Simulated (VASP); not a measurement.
# Sb2PdPt with optB88-vdW: from relaxation to properties, part 3 of 7

Wanted: the relaxed cell of Sb2PdPt and its properties. The cell is invented: it takes the structure of a Materials Project entry for Bi2PdPt (space group 164 there), with some of its atoms replaced by other elements, volume scaled by an estimate. It may not be a known or stable phase. The atoms of the start are displaced at random from the sites of a P-3m1 cell.

VASP 6.6.1; optB88-vdW; plane waves and PAW (Pt, Sb, Pd); invented cell.

Still holding for the runs below: The k-mesh is coarse for a metal.

So far. Step 2 (Rough relaxation of the start cell): It ends with a largest force of 0.034 eV/Å and a pressure of -0.06 GPa. Step 3 (Full relaxation (optB88-vdW)): It ends with a largest force of 0.008 eV/Å and a pressure of 0.06 GPa.

## 4. Single point with fields (optB88-vdW)

A single point on the relaxed cell gives a clean self-consistent state, with density, ELF and potential written out.

Contents of INCAR:

```
SYSTEM = Sb2PdPt
PREC = Accurate
ENCUT = 400
EDIFF = 1E-06
NELM = 100
ISMEAR = -1
SIGMA = 0.05
LREAL = .FALSE.
ALGO = Normal
GGA = BO
AGGAC = 0
LUSE_VDW = .TRUE.
PARAM1 = 0.1833333333
PARAM2 = 0.22
LASPH = .TRUE.
NBANDS = 21
LORBIT = 11
LWAVE = .FALSE.
LCHARG = .TRUE.
ISIF = 2
LELF = .TRUE.
LVHAR = .TRUE.
```

Contents of POSCAR:

```
Sb2PdPt
1.0
    4.1569666400      0.0000000000      0.0000000000
   -2.0784833200      3.6000387100      0.0000000000
    0.0000000000      0.0000000000      5.7040739400
Pt Sb Pd
1 2 1
Direct
    0.0000000000      0.0000000000      0.0000000000
    0.3333333330      0.6666666670      0.7545235140
    0.6666666670      0.3333333330      0.2454764860
    0.0000000000      0.0000000000      0.5000000000
```

Contents of KPOINTS:

```
Automatic mesh
0
Gamma
6 6 4
0 0 0
```

The projector-augmented-wave data sets are Pt, Sb and Pd (PBE family, release 64).

The cell reached was symmetrised within 0.01 Å before this step, which raises the operations from 2 to 12, which the run then keeps.

Started as:

```
$ mpirun -np 2 vasp_std
```

The log of the run:

```text
[banner, memory and clock lines left out]
running    2 mpi-ranks, on    1 nodes
 distrk:  each k-point on    2 cores,    1 groups
 distr:  one band on    1 cores,    2 groups

 POSCAR found type information on POSCAR PtSbPd
 POSCAR found :  3 types and       4 ions
 [... a notice as in an earlier step ...]

 [... a notice as in an earlier step ...]

 LDA part: xc-table for (Slater+PW92), standard interpolation
|                                                                             |
|           W    W    AA    RRRRR   N    N  II  N    N   GGGG   !!!           |
|           W    W   A  A   R    R  NN   N  II  NN   N  G    G  !!!           |
|           W    W  A    A  R    R  N N  N  II  N N  N  G       !!!           |
|           W WW W  AAAAAA  RRRRR   N  N N  II  N  N N  G  GGG   !            |
|           WW  WW  A    A  R   R   N   NN  II  N   NN  G    G                |
|           W    W  A    A  R    R  N    N  II  N    N   GGGG   !!!           |
|                                                                             |
|     The number of bands has been changed from the values supplied in        |
|     The orbitals not found in the WAVECAR file will be initialized with     |
|     random numbers, which is usually adequate. For correlated               |
|     calculations, however, you should redo the groundstate calculation.     |
|     I found NBANDS = 21. Now, NBANDS = 22.                                  |
|                                                                             |

 POSCAR, INCAR and KPOINTS ok, starting setup
 FFT: planning ... GRIDC
 FFT: planning ... GRID_SOFT
 FFT: planning ... GRID
 WAVECAR not read
 entering main loop
       N       E                     dE             d eps       ncg     rms          rms(c)
DAV:   1     0.152553742044E+03    0.15255E+03   -0.10917E+04  1088   0.961E+02
DAV:   2    -0.616959301856E+01   -0.15872E+03   -0.14878E+03  1222   0.214E+02
DAV:   3    -0.119444535503E+02   -0.57749E+01   -0.56824E+01  1280   0.439E+01
DAV:   4    -0.120080740626E+02   -0.63621E-01   -0.63586E-01  1146   0.506E+00
DAV:   5    -0.120091471498E+02   -0.10731E-02   -0.10730E-02  1274   0.696E-01    0.954E+00
DAV:   6    -0.117504779841E+02    0.25867E+00   -0.13131E+00  1134   0.105E+01    0.515E+00
DAV:   7    -0.116753011052E+02    0.75177E-01   -0.37057E-01  1116   0.755E+00    0.303E+00
DAV:   8    -0.116468286488E+02    0.28472E-01   -0.13443E-01  1128   0.444E+00    0.830E-01
DAV:   9    -0.116411795235E+02    0.56491E-02   -0.32718E-02  1152   0.196E+00    0.259E-01
DAV:  10    -0.116411525676E+02    0.26956E-04   -0.13743E-03  1182   0.300E-01    0.174E-01
DAV:  11    -0.116411956034E+02   -0.43036E-04   -0.64411E-04  1128   0.184E-01    0.317E-02
DAV:  12    -0.116411859652E+02    0.96382E-05   -0.43887E-05  1236   0.747E-02    0.916E-03
DAV:  13    -0.116411877284E+02   -0.17632E-05   -0.53468E-06  1158   0.168E-02    0.413E-03
DAV:  14    -0.116411874641E+02    0.26430E-06   -0.46182E-07   786   0.651E-03
   1 F= -.11641187E+02 E0= -.11635563E+02  d E =-.112496E-01
```

Wall time 21 s (2 MPI ranks of Intel Xeon 6975P-C (Granite Rapids), shared host); peak memory 0.58 GiB; 40 s of CPU time.

OUTCAR, selected parts (step 4):

```text
  LATTYP: Found a hexagonal cell.
 ALAT       =     4.1569666400
 C/A-ratio  =     1.3721721712

 Subroutine GETGRP returns: Found 12 space group operations
 (whereof 12 operations were pure point group operations)

The static configuration has the point symmetry D_3d.

 Found     24 irreducible k-points:

   k-points           NKPTS =     24   k-points in BZ     NKDIM =     24   number of bands    NBANDS=     22

   dimension x,y,z NGX =    28 NGY =   28 NGZ =   40
   dimension x,y,z NGXF=    56 NGYF=   56 NGZF=   80

   ENCUT  =  400.0 eV  29.40 Ry    5.42 a.u.   6.78  6.78  9.30*2*pi/ulx,y,z

   NELECT =      30.0000    total number of electrons

 E-fermi :   8.9380

 k-point     1 :       0.0000    0.0000    0.0000
  band No.  band energies     occupation
    ...
      8       5.1435      2.00000
      9       5.7237      2.00000
     10       5.7237      2.00000
     11       6.7579      2.00000
     12       6.7579      2.00000
     13       9.0193      0.32877
     14       9.2861      0.00190
     15       9.2861      0.00190
     16      11.1882      0.00000
     17      12.0101      0.00000
    ...

 k-point     2 :       0.1667   -0.0000    0.0000
  band No.  band energies     occupation
    ...
     11       6.7112      2.00000
     12       6.7591      2.00000
     13       7.6706      2.00000
     14       8.7389      1.96343
     15       8.8998      1.36483
     16      10.5258      0.00000
     17      11.4085      0.00000
     18      12.1745      0.00000
     19      13.2203      0.00000
     20      14.1011      0.00000
    ...

Total vdW correction in eV:      5.6698222

  Total        0.0305047      0.0305047      0.0470186      0.0000000     -0.0000000      0.0000000
  in kB        0.5725442      0.5725442      0.8824934      0.0000000     -0.0000000      0.0000000
  external PRESSURE =       0.6758606 kB  Pullay stress =       0.0000000 kB

  energy-cutoff  :      400.00
  volume of cell :       85.36
      direct lattice vectors                 reciprocal lattice vectors
     4.156966640  0.000000000  0.000000000     0.240560025  0.138887395  0.000000000
    -2.078483320  3.600038710  0.000000000     0.000000000  0.277774791  0.000000000
     0.000000000  0.000000000  5.704073940     0.000000000  0.000000000  0.175313295

 POSITION                                       TOTAL-FORCE (eV/Angst)
 -----------------------------------------------------------------------------------
      0.00000      0.00000      0.00000        -0.000000      0.000000     -0.000000
     -0.00000      2.40003      4.30386        -0.000000      0.000000      0.000527
      2.07848      1.20001      1.40022         0.000000     -0.000000     -0.000527
      0.00000      0.00000      2.85204        -0.000000      0.000000     -0.000000
 -----------------------------------------------------------------------------------
    total drift:                                0.000000     -0.000000     -0.000000

  FREE ENERGIE OF THE ION-ELECTRON SYSTEM (eV)
  ---------------------------------------------------
  free  energy   TOTEN  =       -11.6411874641 eV

  energy  without entropy=      -11.6299378830  energy(sigma->0) =      -11.63556267

Total vdW correction in eV:      5.6697879

 total charge
# of ion       s       p       d       tot
------------------------------------------
    1        0.669   0.516   8.177   9.362
    2        1.172   1.148   0.061   2.381
    3        1.172   1.148   0.061   2.381
    4        0.437   0.446   8.627   9.510
--------------------------------------------------
tot          3.451   3.258  16.925  23.635

[... 7 further parts left out ...]
```

Numbers from this step:

```yaml
scf_cycles: 14
bands: 22
irreducible_k_points: 24
symmetry_operations: 12
pressure: 0.06759 GPa
```

Valence electrons inside each PAW sphere by angular momentum. Sphere charges, by row:

```
atom  s (e)  p (e)  d (e)  tot (e)
 Pt1  0.669  0.516  8.177    9.362
 Sb2  1.172  1.148  0.061    2.381
 Sb3  1.172  1.148  0.061    2.381
 Pd4  0.437  0.446  8.627     9.51
```

Electrostatic potential energy in the ac plane at fractional y = 0.000, with atoms of Pt and Pd within 0.2 Å of it. With pseudopotentials it is smooth inside the atoms' cores, unlike the true potential.

Ten even steps from '0' (-66 eV) to '9' (2 eV), each cell a mean:
```
00379999999620
12589999999742
56899999999976
89999999999999
99999999999999
89999999999999
56899999999975
12589999999742
00379999999620
00379999999610
01489999999731
34799999999864
78999999999998
99999999999999
99999999999999
67999999999987
34689999999853
01479999999620
00369999998510
```
Columns run along a (4.2 Å; values clipped at the 3rd and 97th percentile), rows up along c (5.7 Å). Atoms in or near the plane, at fractional coordinates: Pt at (0.00, 0.00), Pd at (0.00, 0.50).

ELF in the ac plane at fractional y = 0.000, with atoms of Pt and Pd within 0.2 Å of it. It is the smooth field of the valence electrons, not physical close to the nuclei.

Ten even steps from '_' (0.00) to '@' (0.61), each cell a mean:
```
____--++++==----====++++..__
..::==++++++++++++++++++--..
++++++++**####%%##**++++++++
++++==++**%%@@@@%%##**++==++
----====**%%@@@@@@%%++==----
------==**##@@@@@@##++------
----==--==**##%%##**==--==--
__..--======++++++======::..
____::==------------====..__
____::==------------====..__
____--==================::__
::--======++####**++====----
==------++##@@@@%%##==------
------==**%%@@@@@@%%++==----
======++**%%@@@@@@%%**======
++++++++**##%%%%%%##++++++++
::--++++++**********++++==--
____--++++========++++++::__
..__::++++==------==++++..__
```
Columns run along a (4.2 Å), rows up along c (5.7 Å). Atoms in or near the plane, at fractional coordinates: Pt at (0.00, 0.00), Pd at (0.00, 0.50).

Valence density in the ac plane at fractional y = 0.000, with atoms of Pt and Pd within 0.2 Å of it. It is the smooth field of the valence electrons, not physical close to the nuclei.

Values in e/Å³, 19 rows by 14 columns, each cell a mean:
```
3.1 2.6 1.6 0.8 0.3 0.2 0.1 0.1 0.2 0.2 0.5 1.0 2.0 2.8
2.2 1.9 1.1 0.6 0.3 0.2 0.2 0.2 0.2 0.2 0.4 0.7 1.4 2.0
1.1 0.9 0.5 0.3 0.2 0.2 0.2 0.2 0.2 0.2 0.3 0.4 0.7 1.0
0.5 0.4 0.3 0.2 0.2 0.2 0.2 0.2 0.2 0.2 0.2 0.3 0.4 0.4
0.3 0.3 0.2 0.2 0.2 0.2 0.2 0.2 0.2 0.2 0.2 0.2 0.2 0.3
0.4 0.4 0.3 0.2 0.2 0.2 0.2 0.2 0.2 0.2 0.2 0.2 0.3 0.4
1.3 1.0 0.5 0.3 0.2 0.2 0.2 0.2 0.2 0.2 0.2 0.3 0.7 1.1
3.1 2.4 1.1 0.5 0.2 0.2 0.1 0.1 0.1 0.2 0.3 0.6 1.6 2.6
5.3 4.0 1.8 0.7 0.3 0.2 0.1 0.1 0.1 0.2 0.4 0.9 2.7 4.4
5.7 4.3 2.0 0.8 0.3 0.2 0.1 0.1 0.1 0.2 0.4 1.0 2.8 4.8
3.9 3.0 1.4 0.6 0.2 0.2 0.1 0.1 0.1 0.2 0.3 0.7 2.0 3.3
1.8 1.4 0.7 0.4 0.2 0.2 0.2 0.2 0.2 0.2 0.2 0.4 0.9 1.5
0.6 0.5 0.3 0.2 0.2 0.2 0.2 0.2 0.2 0.2 0.2 0.3 0.4 0.5
0.3 0.3 0.2 0.2 0.2 0.2 0.2 0.2 0.2 0.2 0.2 0.2 0.2 0.3
0.4 0.3 0.3 0.2 0.2 0.2 0.2 0.2 0.2 0.2 0.2 0.2 0.3 0.3
0.9 0.7 0.5 0.3 0.2 0.2 0.2 0.2 0.2 0.2 0.2 0.3 0.6 0.8
1.7 1.5 0.9 0.5 0.3 0.2 0.2 0.2 0.2 0.2 0.3 0.6 1.1 1.6
2.9 2.4 1.5 0.8 0.3 0.2 0.1 0.1 0.2 0.2 0.4 0.9 1.9 2.5
3.6 2.9 1.8 0.9 0.3 0.2 0.1 0.1 0.1 0.2 0.5 1.1 2.2 3.1
```
Columns run along a (4.2 Å), rows up along c (5.7 Å). Atoms in or near the plane, at fractional coordinates: Pt at (0.00, 0.00), Pd at (0.00, 0.50).

The pressure is 0.07 GPa and the largest force 0.001 eV/Å.

## 5. Band structure (optB88-vdW)

The mesh alone shows little of the dispersion and can miss band extrema, so KPOINTS_OPT adds a path through the symmetry points after the self-consistent cycle.

Edit INCAR of step 4 so:

```diff
@@ -15,8 +15,6 @@
 LASPH = .TRUE.
-NBANDS = 21
+NBANDS = 29
 LORBIT = 11
 LWAVE = .FALSE.
-LCHARG = .TRUE.
-ISIF = 2
-LELF = .TRUE.
-LVHAR = .TRUE.
+LCHARG = .FALSE.
+KPAR = 2
```

POSCAR is that of step 4.

KPOINTS is that of step 4.

Contents of KPOINTS_OPT:

```
Line mode
16
Line-mode
Reciprocal
  0.00000000   0.00000000   0.00000000 GAMMA
  0.50000000   0.00000000   0.00000000 M

  0.50000000   0.00000000   0.00000000 M
  0.33333333   0.33333333   0.00000000 K

  0.33333333   0.33333333   0.00000000 K
  0.00000000   0.00000000   0.00000000 GAMMA

  0.00000000   0.00000000   0.00000000 GAMMA
  0.00000000   0.00000000   0.50000000 A

  0.00000000   0.00000000   0.50000000 A
  0.50000000   0.00000000   0.50000000 L

  0.50000000   0.00000000   0.50000000 L
  0.33333333   0.33333333   0.50000000 H

  0.33333333   0.33333333   0.50000000 H
  0.00000000   0.00000000   0.50000000 A

  0.50000000   0.00000000   0.50000000 L
  0.50000000   0.00000000   0.00000000 M

  0.33333333   0.33333333   0.00000000 K
  0.33333333   0.33333333   0.50000000 H
```

Started as:

```
$ mpirun -np 2 vasp_std
```

The log of the run:

```text
[... set-up lines as in an earlier step ...]
 entering main loop
       N       E                     dE             d eps       ncg     rms          rms(c)
DAV:   1     0.139297022668E+03    0.13930E+03   -0.10415E+04  1424   0.725E+02
DAV:   2    -0.700468048782E+01   -0.14630E+03   -0.13590E+03  1608   0.176E+02
DAV:   3    -0.119651784545E+02   -0.49605E+01   -0.48970E+01  1627   0.334E+01
DAV:   4    -0.120083153131E+02   -0.43137E-01   -0.43124E-01  1577   0.344E+00
DAV:   5    -0.120091541412E+02   -0.83883E-03   -0.83881E-03  1638   0.494E-01    0.954E+00
DAV:   6    -0.117517089080E+02    0.25745E+00   -0.97806E-01  1563   0.795E+00    0.520E+00
DAV:   7    -0.116764679481E+02    0.75241E-01   -0.27203E-01  1518   0.571E+00    0.304E+00
DAV:   8    -0.116470696204E+02    0.29398E-01   -0.10739E-01  1563   0.343E+00    0.818E-01
DAV:   9    -0.116411842909E+02    0.58853E-02   -0.28773E-02  1573   0.153E+00    0.257E-01
DAV:  10    -0.116411468588E+02    0.37432E-04   -0.11139E-03  1582   0.231E-01    0.163E-01
DAV:  11    -0.116411921460E+02   -0.45287E-04   -0.46160E-04  1527   0.117E-01    0.271E-02
DAV:  12    -0.116411858540E+02    0.62920E-05   -0.19111E-05  1616   0.340E-02    0.887E-03
DAV:  13    -0.116411876875E+02   -0.18335E-05   -0.35991E-06  1534   0.112E-02    0.319E-03
DAV:  14    -0.116411874618E+02    0.22573E-06   -0.24453E-07  1081   0.381E-03
   1 F= -.11641187E+02 E0= -.11635562E+02  d E =-.112500E-01
 Start KPOINTS_OPT (optional k-point list driver)
k-point batch [1-24\144]
       N       E                     dE             ncg
DAV:   1     0.695554415772E+04   -0.53360E+04     1424
DAV:   2     0.351574485340E+04   -0.34398E+04     1635
DAV:   3     0.340151124425E+04   -0.11423E+03     1705
DAV:   4     0.340046578565E+04   -0.10455E+01     1578
DAV:   5     0.340044351961E+04   -0.22266E-01     1679
DAV:   6     0.340044279700E+04   -0.72261E-03     1622
DAV:   7     0.340044276956E+04   -0.27440E-04     1680
DAV:   8     0.340044276867E+04   -0.89648E-06     1136
[...]
k-point batch [121-144\144]
       N       E                     dE             ncg
DAV:   1     0.681874714420E+04   -0.13308E+05     1424
DAV:   2     0.343893866294E+04   -0.33798E+04     1618
DAV:   3     0.333081182694E+04   -0.10813E+03     1613
DAV:   4     0.332978828561E+04   -0.10235E+01     1611
DAV:   5     0.332976495014E+04   -0.23335E-01     1659
DAV:   6     0.332976418009E+04   -0.77005E-03     1690
DAV:   7     0.332976415154E+04   -0.28549E-04     1671
DAV:   8     0.332976415058E+04   -0.95670E-06     1090
```

Wall time 55 s (2 MPI ranks); peak memory 0.82 GiB.

OUTCAR, selected parts (step 5):

```text
   k-points           NKPTS =     24   k-points in BZ     NKDIM =     24   number of bands    NBANDS=     29

   NELECT =      30.0000    total number of electrons

 E-fermi :   8.9381

 k-point     1 :       0.0000    0.0000    0.0000
  band No.  band energies     occupation
    ...
      8       5.1435      2.00000
      9       5.7238      2.00000
     10       5.7238      2.00000
     11       6.7580      2.00000
     12       6.7580      2.00000
     13       9.0194      0.32857
     14       9.2860      0.00190
     15       9.2860      0.00190
     16      11.1882      0.00000
     17      12.0101      0.00000
    ...

Total vdW correction in eV:      5.6698061

  Total        0.0278444      0.0278444      0.0448333      0.0000000      0.0000000      0.0000000
  in kB        0.5226119      0.5226119      0.8414774      0.0000000      0.0000000      0.0000000
  external PRESSURE =       0.6289004 kB  Pullay stress =       0.0000000 kB

 POSITION                                       TOTAL-FORCE (eV/Angst)
 -----------------------------------------------------------------------------------
      0.00000      0.00000      0.00000         0.000000      0.000000      0.000000
     -0.00000      2.40003      4.30386        -0.000000      0.000000      0.000498
      2.07848      1.20001      1.40022         0.000000     -0.000000     -0.000498
      0.00000      0.00000      2.85204         0.000000      0.000000      0.000000
 -----------------------------------------------------------------------------------
    total drift:                                0.000000     -0.000000     -0.000000

  FREE ENERGIE OF THE ION-ELECTRON SYSTEM (eV)
  ---------------------------------------------------
  free  energy   TOTEN  =       -11.6411874618 eV

  energy  without entropy=      -11.6299374153  energy(sigma->0) =      -11.63556244

Total vdW correction in eV:      5.6697890

[... 8 parts as in an earlier step ...]

[... 8 further parts left out ...]
```

Spin-orbit coupling is off here; with elements this heavy it splits and shifts levels by tenths of an eV or more.

This step gave:

```
bands    : 29
pressure : 0.06289 GPa
```

Electronic bands along the path, in eV, zero at the Fermi level; # counts the bands kept:

```
          point    #11    #12    #13    #14    #15   #16   #17   #18
              Γ  -2.18   0.08   0.35   0.35   2.25  3.07  3.27  3.27
0.47 of the way  -2.18  -1.96  -0.66  -0.23   0.96  2.40  3.37  4.18
              M  -2.35  -2.30  -2.23  -2.16  -0.76  1.51  3.94  4.37
0.53 of the way  -2.32  -2.23  -2.19  -1.64   0.02  1.02  1.85  3.11
              K  -2.25  -2.25  -1.91  -0.42  -0.42  0.65  0.65  2.66
0.47 of the way  -2.28  -2.19  -1.36  -0.47   1.63  1.67  2.16  3.82
              Γ  -2.18   0.08   0.35   0.35   2.25  3.07  3.27  3.27
0.47 of the way  -2.55  -0.57   0.91   0.96   0.96  3.08  3.08  3.72
              A  -3.09  -1.06  -0.80   1.92   1.92  2.55  2.55  5.12
0.47 of the way  -3.02  -1.04  -0.56   0.54   0.93  1.13  1.61  4.10
              L  -2.81  -2.77  -2.54   0.17   0.82  1.52  1.83  3.82
0.47 of the way  -2.75  -2.48  -2.46  -0.84  -0.62  2.91  3.10  4.21
              H  -2.93  -2.06  -2.06  -1.60  -1.60  3.71  3.71  5.59
0.53 of the way  -2.98  -1.09  -0.44  -0.22  -0.19  1.69  1.87  4.85
              A  -3.09  -1.06  -0.80   1.92   1.92  2.55  2.55  5.12
      jump to L  -2.81  -2.77  -2.54   0.17   0.82  1.52  1.83  3.82
0.47 of the way  -2.68  -2.43  -2.38  -0.95   0.22  2.22  2.31  3.06
              M  -2.35  -2.30  -2.23  -2.16  -0.76  1.51  3.94  4.37
      jump to K  -2.25  -2.25  -1.91  -0.42  -0.42  0.65  0.65  2.66
0.47 of the way  -2.35  -2.22  -2.22  -1.11  -1.11  1.96  1.96  3.80
              H  -2.93  -2.06  -2.06  -1.60  -1.60  3.71  3.71  5.59
```

Of the projections kept (Pt, Sb, Pd), the largest for each band there; the rest of the weight can lie on other orbitals:

```
point      #11      #12      #13      #14      #15      #16      #17      #18
    Γ  Pd 0.56  Pd 0.50  Sb 0.72  Sb 0.72  Sb 0.95  Sb 0.53  Sb 0.48  Sb 0.48
    M  Pd 0.59  Sb 0.66  Pd 0.66  Pd 0.56  Pd 0.39  Pt 0.43  Sb 0.60  Pt 0.51
    K  Pd 0.58  Pd 0.60  Sb 0.52  Pd 0.36  Pd 0.36  Sb 0.38  Sb 0.38  Pt 0.47
    Γ  Pd 0.56  Pd 0.50  Sb 0.72  Sb 0.72  Sb 0.95  Sb 0.53  Sb 0.48  Sb 0.48
    A  Pd 0.99  Sb 0.52  Sb 0.56  Sb 0.53  Sb 0.53  Sb 0.52  Sb 0.52  Sb 0.41
    L  Pd 1.00  Pt 0.94  Pd 0.96  Pd 0.43  Pt 0.41  Pd 0.47  Pt 0.53  Sb 0.56
```

There is no gap at this level.

(Continued in part 4 of 7.)

[Lines on the potential files, build, host, timing and source positions are cut from VASP's logs without a mark.]

[Logs are printed without paths, hosts, clocks, repeated set-up lines and the standing remarks that a program may print on its own settings, such as how far it seeks lower states.]

[Hosts, paths, dates, database ids (printed as entryN), source tags and the programs' standing remarks are cut or masked in the printed files.]

[A measured line is paired with the nearest computed mode of its activity, which favours agreement.]

[In band tables of VASP the shares of atoms and orbitals are scaled to a sum of 1 inside the atoms' spheres.]
